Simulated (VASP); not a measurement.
# BaHfZrSnO6 (F-43m) in VASP: a series of runs, part 2 of 2

VASP 6.6.1. Earlier steps stand in the parts before.

### 3 Single point, PBE

Input file INCAR:

```
PREC = Accurate
ENCUT = 520
EDIFF = 1E-6
ISMEAR = 0
SIGMA = 0.01
LREAL = F
LASPH = T
NELM = 100
ALGO = Normal
ISIF = 2
LWAVE = F
LCHARG = F
GGA = PE
NBANDS = 52
```

Input file KPOINTS:

```
regular mesh
0
Gamma
  4 4 4
```

Input file POSCAR:

```
BaHfZrSnO6
1.0
    0.0000000000      4.2002660000      4.2002660000
    4.2002660000      0.0000000000      4.2002660000
    4.2002660000      4.2002660000      0.0000000000
Ba Zr Hf Sn O
1 1 1 1 6
Direct
    0.2500000000      0.2500000000      0.2500000000
    0.5000000000      0.5000000000      0.5000000000
    0.0000000000      0.0000000000      0.0000000000
    0.7500000000      0.7500000000      0.7500000000
    0.7518400000      0.2481600000      0.2481600000
    0.2481600000      0.7518400000      0.7518400000
    0.7518400000      0.7518400000      0.2481600000
    0.2481600000      0.2481600000      0.7518400000
    0.2481600000      0.7518400000      0.2481600000
    0.7518400000      0.2481600000      0.7518400000
```

Potentials or basis: VASP PAW PBE potentials, release 64 (Ba_sv, Zr_sv, Hf_pv, Sn_d, O).

Command:

```bash
> cat potpaw_PBE.64/Ba_sv/POTCAR potpaw_PBE.64/Zr_sv/POTCAR potpaw_PBE.64/Hf_pv/POTCAR potpaw_PBE.64/Sn_d/POTCAR potpaw_PBE.64/O/POTCAR > POTCAR
> mpirun -np 1 vasp_std > vasp.out
```

OUTCAR:

```text
PREC = Accurate
   ENCUT = 520
   EDIFF = 1E-6
   ISMEAR = 0
   LREAL = F
   LASPH = T
   NELM = 100
   ISIF = 2
   GGA = PE

 ion  position               nearest neighbor table
   1  0.250  0.250  0.250-   5 2.97   7 2.97  10 2.97   6 2.97   7 2.97   9 2.97   6 2.97   8 2.97
                            10 2.97   5 2.97   8 2.97   9 2.97   3 3.64   2 3.64   3 3.64   3 3.64
   2  0.500  0.500  0.500-   5 2.12   6 2.12   7 2.12   8 2.12   9 2.12  10 2.12   1 3.64   4 3.64
                             1 3.64   1 3.64   1 3.64   4 3.64   4 3.64   4 3.64
   3  0.000  0.000  0.000-   5 2.08   6 2.08   7 2.08   8 2.08   9 2.08  10 2.08   1 3.64   4 3.64
                             4 3.64   4 3.64   4 3.64   1 3.64   1 3.64   1 3.64
   4  0.750  0.750  0.750-   2 3.64   3 3.64   2 3.64   2 3.64   2 3.64   3 3.64   3 3.64   3 3.64
                             1 4.20   1 4.20   1 4.20   1 4.20   1 4.20   1 4.20
   5  0.752  0.248  0.248-   3 2.08   2 2.12   1 2.97   1 2.97
   6  0.248  0.752  0.752-   3 2.08   2 2.12   1 2.97   1 2.97
   7  0.752  0.752  0.248-   3 2.08   2 2.12   1 2.97   1 2.97
   8  0.248  0.248  0.752-   3 2.08   2 2.12   1 2.97   1 2.97
   9  0.248  0.752  0.248-   3 2.08   2 2.12   1 2.97   1 2.97
  10  0.752  0.248  0.752-   3 2.08   2 2.12   1 2.97   1 2.97

  LATTYP: Found a face centered cubic cell.
 ALAT       =     8.4005320000

  Lattice vectors:

 A1 = (   0.0000000000,   4.2002660000,   4.2002660000)
 A2 = (   4.2002660000,   0.0000000000,   4.2002660000)
 A3 = (   4.2002660000,   4.2002660000,   0.0000000000)

Analysis of symmetry for initial positions (statically):
=====================================================================
 Subroutine PRICEL returns:
 Original cell was already a primitive cell.

 Routine SETGRP: Setting up the symmetry group for a
 face centered cubic supercell.

 Subroutine GETGRP returns: Found 24 space group operations
 (whereof 24 operations were pure point group operations)
 out of a pool of 48 trial point group operations.

The static configuration has the point symmetry T_d .

[... 140 lines left out ...]
   LEPSILON=     F    determine dielectric tensor
   LRPA    =     F    only Hartree local field effects (RPA)
 non-spin polarized calculation
 Gauss-broadening in eV      SIGMA  =   0.01
  energy-cutoff  :      520.00
  volume of cell :      148.20
 maximum number of plane-waves:      4001
 NGX is ok and might be reduce to    48
   NGX = 23   NGY = 23   NGZ = 23

 number of electron      82.0000008 magnetization

 Free energy of the ion-electron system (eV)
  ---------------------------------------------------
  ext. energy  EPLUGINS =         0.00000000
  ---------------------------------------------------
  free energy    TOTEN  =       -82.50471836 eV

  energy without entropy =      -82.50471836  energy(sigma->0) =      -82.50471836

 E-fermi :   3.8756     XC(G=0): -10.7113

 val. band max:        3.6919555960   @ k =   0.0000   0.0000   0.0000
 cond. band min:       6.3022237551   @ k =   0.5000   0.0000   0.0000
 fundamental gap:      2.6102681591
 Fermi energy:         3.8755508126

 k-point     1 :       0.0000    0.0000    0.0000
  band No.  band energies     occupation
      1     -43.5758      2.00000
      2     -25.1345      2.00000
      3     -25.1345      2.00000
      4     -25.1345      2.00000
      5     -21.7922      2.00000
      6     -21.7922      2.00000
[... 429 lines left out ...]
     51      11.1875      0.00000
     52      11.3750      0.00000

------------------------ aborting loop because EDIFF is reached ----------------------------------------

  FORCE on cell =-STRESS in cart. coord.  units (eV):
  Direction    XX          YY          ZZ          XY          YZ          ZX
  --------------------------------------------------------------------------------------
  -------------------------------------------------------------------------------------
  Total       -1.2523499     -1.2523499     -1.2523499      0.0000000      0.0000000      0.0000000
  in kB      -13.5386660    -13.5386660    -13.5386660      0.0000000      0.0000000      0.0000000
  external PRESSURE =     -13.5386660 kB  Pullay stress =       0.0000000 kB

 VOLUME and BASIS-vectors are now :
 -----------------------------------------------------------------------------
  energy-cutoff  :      520.00
  volume of cell :      148.20
      direct lattice vectors                 reciprocal lattice vectors
     0.000000000  4.200266000  4.200266000    -0.119040080  0.119040080  0.119040080
     4.200266000  0.000000000  4.200266000     0.119040080 -0.119040080  0.119040080
     4.200266000  4.200266000  0.000000000     0.119040080  0.119040080 -0.119040080

 POSITION                                       TOTAL-FORCE (eV/Angst)
 -----------------------------------------------------------------------------------
      2.10013      2.10013      2.10013         0.000000      0.000000      0.000000
      4.20027      4.20027      4.20027         0.000000      0.000000      0.000000
      0.00000      0.00000      0.00000         0.000000      0.000000      0.000000
      6.30040      6.30040      6.30040         0.000000      0.000000      0.000000
      2.08468      4.20027      4.20027         0.203926      0.000000      0.000000
      6.31586      4.20027      4.20027        -0.203926      0.000000      0.000000
      4.20027      4.20027      6.31586         0.000000      0.000000     -0.203926
      4.20027      4.20027      2.08468         0.000000      0.000000      0.203926
      4.20027      2.08468      4.20027         0.000000      0.203926      0.000000
      4.20027      6.31586      4.20027         0.000000     -0.203926      0.000000
 -----------------------------------------------------------------------------------
    total drift:                                0.000000      0.000000      0.000000

  FREE ENERGIE OF THE ION-ELECTRON SYSTEM (eV)
  ---------------------------------------------------
  free  energy   TOTEN  =       -82.5047183611 eV

  energy  without entropy=      -82.5047183611  energy(sigma->0) =      -82.50471836
```

Wall time 70 s (1 thread of Intel Xeon Platinum 8488C (Sapphire Rapids), shared host); peak memory 0.36 GiB.

What came out:

| Property | Result |
| --- | --- |
| Free energy | -82.5047 eV |
| Pressure | -1.4 GPa |
| Largest force | 0.204 eV/Å |
| Band gap on the k mesh | 2.61 eV, indirect (least direct gap 2.72 eV) |

Forces on the atoms (eV/Å):
```
Ba   0.000  0.000  0.000
Zr   0.000  0.000  0.000
Hf   0.000  0.000  0.000
Sn   0.000  0.000  0.000
O    0.204  0.000  0.000
O   -0.204  0.000  0.000
O    0.000  0.000 -0.204
O    0.000  0.000  0.204
O    0.000  0.204  0.000
O    0.000 -0.204  0.000
```

Caveat: spin-orbit coupling is left out, which moves the levels of the heavy elements. A k mesh can miss the band edges.
